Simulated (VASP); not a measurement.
# GaPt (I-4m2) in VASP: further runs

Aim: see how the results for GaPt move with the level of theory and the settings. Levels: PBE, RPBE, BEEF-vdW. Tasks: relaxation of cell and atoms, relaxation of the atoms, electron localisation function.

Program: VASP 6.6.1. These are calculated values, not measurements. Logs are shortened: lines on timing, memory, paths and dates and some standing lists are left out, and cuts for length are marked.

## 1. Starting point

The structure is tetragonal, space group I-4m2 (No. 119). The conventional cell has a = 3.697 Å, b = 3.697 Å, c = 4.995 Å, α = 90.00°, β = 90.00°, γ = 90.00°. Around Ga (site symmetry -4m2) lie 4 Pt at 2.23 Å. Around Pt (site symmetry -4m2) lie 4 Ga at 2.23 Å.

The cell was built by a generator and needn't be a form met in nature.

## 2. Relaxation of cell and atoms, PBE

The input, INCAR:

```
SYSTEM = GaPt
PREC = Accurate
ENCUT = 600
EDIFF = 1E-6
ISMEAR = 1
SIGMA = 0.2
LREAL = .False.
LASPH = .True.
NELM = 60
ALGO = Fast
ISIF = 3
LWAVE = .False.
LCHARG = .False.
GGA = PE
IBRION = 2
NSW = 40
EDIFFG = -0.02
```

The input, KPOINTS:

```
Automatic mesh
0
Gamma
  10 10 10
  0 0 0
```

The input, POSCAR:

```
GaPt
1.0
   -1.8486431900      1.8486431900      2.4976254500
    1.8486431900     -1.8486431900      2.4976254500
    1.8486431900      1.8486431900     -2.4976254500
Ga Pt
1 1
Direct
    0.0000000000      0.0000000000      0.0000000000
    0.2500000000      0.7500000000      0.5000000000
```

Potentials or basis: VASP PAW PBE potentials, release 64 (Ga_d, Pt).

Run with:

```
cat potpaw_PBE.64/Ga_d/POTCAR potpaw_PBE.64/Pt/POTCAR > POTCAR
mpirun -np 1 vasp_std > vasp.out
```

OUTCAR:

```text
SYSTEM = GaPt
   PREC = Accurate
   ENCUT = 600
   EDIFF = 1E-6
   ISMEAR = 1
   LREAL = .False.
   LASPH = .True.
   NELM = 60
   ISIF = 3
   GGA = PE
   IBRION = 2
   NSW = 40
   EDIFFG = -0.02

 ion  position               nearest neighbor table
   1  0.000  0.000  0.000-   2 2.23   2 2.23   2 2.23   2 2.23
   2  0.250  0.750  0.500-   1 2.23   1 2.23   1 2.23   1 2.23

  LATTYP: Found a body centered tetragonal cell.
 ALAT       =     3.6972863800
 C/A-ratio  =     1.3510586919

  Lattice vectors:

 A1 = (  -1.8486431900,   1.8486431900,   2.4976254500)
 A2 = (   1.8486431900,  -1.8486431900,   2.4976254500)
 A3 = (   1.8486431900,   1.8486431900,  -2.4976254500)

Analysis of symmetry for initial positions (statically):
=====================================================================
 Subroutine PRICEL returns:
 Original cell was already a primitive cell.

 Routine SETGRP: Setting up the symmetry group for a
 body centered tetragonal supercell.

 Subroutine GETGRP returns: Found  8 space group operations
 (whereof  8 operations were pure point group operations)
 out of a pool of 16 trial point group operations.

The static configuration has the point symmetry D_2d.

Analysis of symmetry for dynamics (positions and initial velocities):
=====================================================================
 Subroutine PRICEL returns:
 Original cell was already a primitive cell.

 Routine SETGRP: Setting up the symmetry group for a
 body centered tetragonal supercell.

 Subroutine GETGRP returns: Found  8 space group operations
 (whereof  8 operations were pure point group operations)
 out of a pool of 16 trial point group operations.

The dynamic configuration has the point symmetry D_2d.

 Subroutine INISYM returns: Found  8 space group operations
 (whereof  8 operations are pure point group operations),
 and found     1 'primitive' translations

----------------------------------------------------------------------------------------

                                     Primitive cell

  volume of cell :      34.1424

  direct lattice vectors                    reciprocal lattice vectors
    -1.848643190  1.848643190  2.497625450     0.000000000  0.270468635  0.200190145
     1.848643190 -1.848643190  2.497625450     0.270468635  0.000000000  0.200190145
     1.848643190  1.848643190 -2.497625450     0.270468635  0.270468635  0.000000000

  length of vectors
     3.615673682  3.615673682  3.615673682     0.336495730  0.336495730  0.382500412

  position of ions in fractional coordinates (direct lattice)
     0.000000000  0.000000000  0.000000000
     0.250000000  0.750000000  0.500000000
[... 112 lines left out ...]
  energy-cutoff  :      600.00
  volume of cell :       34.14
 maximum number of plane-waves:      1154
 NGX is ok and might be reduce to    30
   NGX = 15   NGY = 15   NGZ = 15

--------------------------------------- Ionic step        1  -------------------------------------------

 number of electron      22.9999993 magnetization

 Free energy of the ion-electron system (eV)
  ---------------------------------------------------
  ext. energy  EPLUGINS =         0.00000000
  ---------------------------------------------------
  free energy    TOTEN  =        -8.04955015 eV

  energy without entropy =       -8.05047023  energy(sigma->0) =       -8.04985684

------------------------ aborting loop because EDIFF is reached ----------------------------------------

  FORCE on cell =-STRESS in cart. coord.  units (eV):
  Direction    XX          YY          ZZ          XY          YZ          ZX
  --------------------------------------------------------------------------------------
  -------------------------------------------------------------------------------------
  Total       10.5114330     10.5114330      9.8247752      0.0000000      0.0000000      0.0000000
  in kB      493.2635397    493.2635397    461.0411754      0.0000000      0.0000000      0.0000000
  external PRESSURE =     482.5227516 kB  Pullay stress =       0.0000000 kB
[... 23 lines left out ...]
--------------------------------------- Ionic step        2  -------------------------------------------

 number of electron      22.9999978 magnetization

 E-fermi :   1.1724     XC(G=0):  -8.3920

 val. band max:        1.1655750801   @ k =  -0.4000  -0.4000   0.2000
 cond. band min:       1.1761181180   @ k =  -0.4000   0.4000   0.0000
 fundamental gap:      0.0105430379
 Fermi energy:         1.1723883141

 k-point     1 :       0.0000    0.0000    0.0000
  band No.  band energies     occupation
      1     -12.9722      2.00000
      2     -12.9722      2.00000
      3     -12.9631      2.00000
      4     -12.9605      2.00000
      5     -12.9489      2.00000
      6      -5.2706      2.00000
      7      -0.7511      2.00000
      8      -0.7511      2.00000
      9      -0.7407      2.00000
     10      -0.0634      2.00000
     11       0.0433      2.00000
     12       5.4459      0.00000
     13       7.4720      0.00000
     14       8.6099      0.00000
[... 480 lines left out ...]
  FREE ENERGIE OF THE ION-ELECTRON SYSTEM (eV)
  ---------------------------------------------------
  free  energy   TOTEN  =        -9.3237269471 eV

  energy  without entropy=       -9.3257320811  energy(sigma->0) =       -9.32439533

[... ionic steps 4 to 14 ...]

--------------------------------------- Ionic step       15  -------------------------------------------

 number of electron      22.9999997 magnetization

------------------------ aborting loop because EDIFF is reached ----------------------------------------
[... 67 lines left out ...]
--------------------------------------- Ionic step       17  -------------------------------------------

 number of electron      22.9999996 magnetization

 Free energy of the ion-electron system (eV)
  ---------------------------------------------------
  ext. energy  EPLUGINS =         0.00000000
  ---------------------------------------------------
  free energy    TOTEN  =        -9.32991236 eV

  energy without entropy =       -9.33195617  energy(sigma->0) =       -9.33059363

 E-fermi :   4.2374     XC(G=0): -10.2196

 val. band max:        4.1746811639   @ k =   0.2000   0.2000   0.2000
 cond. band min:       4.2411588089   @ k =  -0.4000   0.4000   0.3000
 fundamental gap:      0.0664776450
 Fermi energy:         4.2374286599

 k-point     1 :       0.0000    0.0000    0.0000
  band No.  band energies     occupation
      1      -9.9525      2.00000
      2      -9.9525      2.00000
      3      -9.9504      2.00000
      4      -9.9143      2.00000
      5      -9.9137      2.00000
      6      -4.2385      2.00000
      7       0.9174      2.00000
      8       0.9174      2.00000
      9       0.9441      2.00000
     10       2.0953      2.00000
     11       2.1939      2.00000
     12      11.0665      0.00000
     13      12.1203      0.00000
     14      12.1203      0.00000
[... 444 lines left out ...]
  FREE ENERGIE OF THE ION-ELECTRON SYSTEM (eV)
  ---------------------------------------------------
  free  energy   TOTEN  =        -9.3299123634 eV

  energy  without entropy=       -9.3319561727  energy(sigma->0) =       -9.33059363

 reached required accuracy - stopping structural energy minimisation
```

CONTCAR:

```text
GaPt
   1.00000000000000
    -2.0234382247504978    2.0234382247504978    2.7743701699922187
     2.0234382247504978   -2.0234382247504978    2.7743701699922187
     2.0234382247504978    2.0234382247504978   -2.7743701699922187
  Ga              Pt
     1     1
Direct
     1.0000000000000000    0.0000000000000000    0.0000000000000000
     0.2500000000000000    0.7500000000000000    0.5000000000000000

  0.00000000E+00  0.00000000E+00  0.00000000E+00
  0.00000000E+00  0.00000000E+00  0.00000000E+00
```

Run time: 13 min. Hardware: 1 thread of AMD EPYC 7R13 (Zen 3), shared host; peak memory 0.2 GiB.

What came out:

```yaml
Free_energy: -9.3299 eV
Relaxed_volume: 22.72 Å³/atom
Relaxed_cell: a = 3.986 Å, b = 3.986 Å, c = 3.986 Å, α = 118.98°, β = 118.98°, γ = 91.77°
Space_group_after_relaxing_to_0.05_Å: I-4m2 (No. 119)
Energy_gained_by_relaxing: 640.2 meV/atom
Ionic_steps: 17
Pressure_after_relaxing: 0.0 GPa
Band_gap_on_the_k_mesh: none (metal or under the smearing width)
```

Stress tensor (GPa, compression positive):
```
-0.10  0.00  0.00
 0.00 -0.10  0.00
 0.00  0.00  0.08
```

Step by step:
```tsv
step	energy change (eV)	largest force (eV/Å)	pressure (GPa)	volume (Å³)
1	0.0000	0.0000	48.25	34.14
2	-0.0983	0.0000	-12.17	66.37
3	-1.2742	0.0000	-1.81	46.33
4	-1.2788	0.0000	-0.56	45.68
5	-1.2793	0.0000	-0.03	45.40
6	-1.2791	0.0000	0.44	45.15
7	-1.2792	0.0000	0.43	45.16
8	-1.2796	0.0000	0.37	45.19
9	-1.2797	0.0000	0.23	45.27
10	-1.2798	0.0000	-0.09	45.42
11	-1.2798	0.0000	0.01	45.39
12	-1.2798	0.0000	-0.07	45.40
13	-1.2798	0.0000	0.02	45.40
14	-1.2799	0.0000	-0.02	45.40
15	-1.2799	0.0000	0.00	45.40
16	-1.2801	0.0000	0.03	45.42
17	-1.2804	0.0000	-0.04	45.44
```

Final structure:
```yaml
crystal:
  lattice:
    - [-2.02344, 2.02344, 2.77437]
    - [2.02344, -2.02344, 2.77437]
    - [2.02344, 2.02344, -2.77437]
  atoms:
    - { symbol: Ga, position: [0.00000, 0.00000, 0.00000] }
    - { symbol: Pt, position: [0.25000, 0.75000, 0.50000] }
```

Levels at points of the mesh, in eV from the Fermi level:
```csv
k point,band 7,band 8,band 9,band 10,band 11,band 12,band 13,band 14,band 15
"(0.00, 0.00, 0.00)",-3.32,-3.32,-3.29,-2.14,-2.04,6.83,7.88,7.88,8.06
"(0.50, 0.00, 0.00)",-3.10,-3.02,-2.91,-1.94,-1.92,-1.38,4.80,5.06,7.02
"(0.50, 0.50, 0.00)",-4.20,-2.24,-2.10,-1.86,-1.59,-1.10,1.94,2.07,7.13
"(0.50, 0.50, 0.50)",-4.13,-2.17,-2.17,-1.88,-1.39,-0.93,1.78,1.78,6.88
```

Caveat: the volume moved by over 15 % at a fixed basis, so the end points are rough. Spin-orbit coupling is left out, which matters for the levels of Pt.

## 3. Relaxation of the atoms, RPBE

The input, INCAR:

```
ALGO     = Fast           # electronic algorithm
EDIFF    = 1E-7           # SCF threshold, eV
EDIFFG   = -0.005         # ionic threshold
ENCUT    = 520            # plane-wave cutoff, eV
GGA      = RP             # functional
IBRION   = 2              # ionic algorithm
ISIF     = 2              # what is computed and relaxed
ISMEAR   = 1              # smearing method
LASPH    = T              # aspherical terms in the spheres
LCHARG   = F              # write CHGCAR
LREAL    = F              # projectors in reciprocal space
LWAVE    = F              # write WAVECAR
NELM     = 80             # most SCF steps
NSW      = 60             # ionic steps
PREC     = Accurate       # precision mode
SIGMA    = 0.2            # smearing width, eV
```

The input, KPOINTS:

```
k-points
0
Gamma
  10 10 10
```

POSCAR is that of step 2.

Potentials or basis: VASP PAW PBE potentials, release 64 (Ga_d, Pt).

Run with:

```
cat potpaw_PBE.64/Ga_d/POTCAR potpaw_PBE.64/Pt/POTCAR > POTCAR
mpirun -np 1 vasp_std > vasp.out
```

Run time: 87 s. Hardware: 1 thread of AMD EPYC 7R13 (Zen 3), shared host; peak memory 0.17 GiB.

The run converged. Its results:

```yaml
Free_energy: -6.9404 eV
Pressure_after_relaxing: 51.6 GPa
Band_gap_on_the_k_mesh: none (metal or under the smearing width)
```

Stress tensor (GPa, compression positive):
```
52.77  0.00  0.00
 0.00 52.77  0.00
 0.00  0.00 49.36
```

Final structure:
```
CELL_PARAMETERS angstrom
-1.84864 1.84864 2.49763
1.84864 -1.84864 2.49763
1.84864 1.84864 -2.49763
ATOMIC_POSITIONS crystal
Ga 0.00000 0.00000 0.00000
Pt 0.25000 0.75000 0.50000
```

Levels at points of the mesh, in eV from the Fermi level:
| k point | band 9 | band 10 | band 11 | band 12 | band 13 | band 14 |
| --- | --- | --- | --- | --- | --- | --- |
| (0.00, 0.00, 0.00) | -4.70 | -3.12 | -2.91 | 8.42 | 9.52 | 9.52 |
| (0.50, 0.00, 0.00) | -4.22 | -2.76 | -2.71 | -1.75 | 5.66 | 6.10 |
| (0.50, 0.50, 0.00) | -2.80 | -2.74 | -2.54 | -1.16 | 1.80 | 2.04 |
| (0.50, 0.50, 0.50) | -2.97 | -2.77 | -2.09 | -0.80 | 1.51 | 1.51 |

Caveat: the relaxation stopped at its first step, so nothing moved; the pressure on the cell as given is tens of GPa; the PAW data sets were made with another functional, which shifts forces and pressure a little.

## 4. Electron localisation function, BEEF-vdW

The input, INCAR:

```
SYSTEM = GaPt
PREC = High
ENCUT = 520
EDIFF = 1E-6
ISMEAR = -1
SIGMA = 0.05
LREAL = .False.
LASPH = .True.
NELM = 100
ALGO = Normal
ISIF = 2
LWAVE = .False.
LCHARG = .True.
GGA = BF
LUSE_VDW = .True.
ZAB_VDW = -1.8867
LELF = .True.
```

The input, KPOINTS:

```
Automatic mesh
0
Gamma
  10 10 10
  0 0 0
```

Edit POSCAR of step 3 so:

```diff
@@ -7,4 +7,4 @@
 1 1
-Direct
+Cartesian
     0.0000000000      0.0000000000      0.0000000000
-    0.2500000000      0.7500000000      0.5000000000
+    1.8486431900      0.0000000000      1.2488127250
```

Run with:

```
cat potpaw_PBE.64/Ga_d/POTCAR potpaw_PBE.64/Pt/POTCAR > POTCAR
mpirun -np 1 vasp_std > vasp.out
```

Run time: 70 s. Hardware: 1 thread of AMD EPYC 7R13 (Zen 3), shared host; peak memory 0.23 GiB.

It converged, with:

- Free energy: -1.5857 eV
- Pressure: 51.2 GPa
- Band gap on the k mesh: none (metal or under the smearing width)

Stress tensor (GPa, compression positive):
```
52.34  0.00  0.00
 0.00 52.34  0.00
 0.00  0.00 49.04
```

Levels at points of the mesh, in eV from the Fermi level:
| k point | band 9 | band 10 | band 11 | band 12 | band 13 | band 14 |
| --- | --- | --- | --- | --- | --- | --- |
| (0.00, 0.00, 0.00) | -4.73 | -3.19 | -2.99 | 8.45 | 9.52 | 9.52 |
| (0.50, 0.00, 0.00) | -4.15 | -2.83 | -2.78 | -1.79 | 5.66 | 6.10 |
| (0.50, 0.50, 0.00) | -2.87 | -2.81 | -2.54 | -1.18 | 1.83 | 2.07 |
| (0.50, 0.50, 0.50) | -3.03 | -2.84 | -2.09 | -0.80 | 1.54 | 1.54 |

Caveat: the pressure on the cell as given is tens of GPa; the PAW data sets were made with another functional, which shifts forces and pressure a little.

## 5. The reference run

An earlier run on the cell as given: functional PBE; potentials or basis VASP PAW PBE potentials, release 64 (Ga_d, Pt); cutoff 520 eV; k mesh 10 × 10 × 10; occupations fermi-dirac, width 0.05 eV; no spin polarisation.

* Pressure: 48.2 GPa
* Band gap on the k mesh: none (metal or under the smearing width)

## 6. The runs side by side

| task | level | cell | cutoff (eV) | smearing | other keys | gap on the mesh (eV) | pressure (GPa) |
| --- | --- | --- | --- | --- | --- | --- | --- |
| relaxation of cell and atoms | PBE | relaxed | 600 | methfessel-paxton 0.2 eV | - | none | 0.0 |
| relaxation of the atoms | RPBE | atoms relaxed | 520 | methfessel-paxton 0.2 eV | - | none | 51.6 |
| electron localisation function | BEEF-vdW | as given | 520 | fermi-dirac 0.05 eV | PREC = High | none | 51.2 |
| single point | PBE | as given | 520 | fermi-dirac 0.05 eV | - | none | 48.2 |

Alike in all rows: potentials or basis VASP PAW PBE potentials, release 64 (Ga_d, Pt); no spin polarisation; k mesh 10 × 10 × 10.

Caveats: the pressure on the cell as given is tens of GPa (some runs); the PAW data sets were made with another functional, which shifts forces and pressure a little (some runs); the volume moved by over 15 % at a fixed basis, so the end points are rough (some runs); the relaxation stopped at its first step, so nothing moved (some runs).

Absolute energies hang on the potentials; compare differences alone.
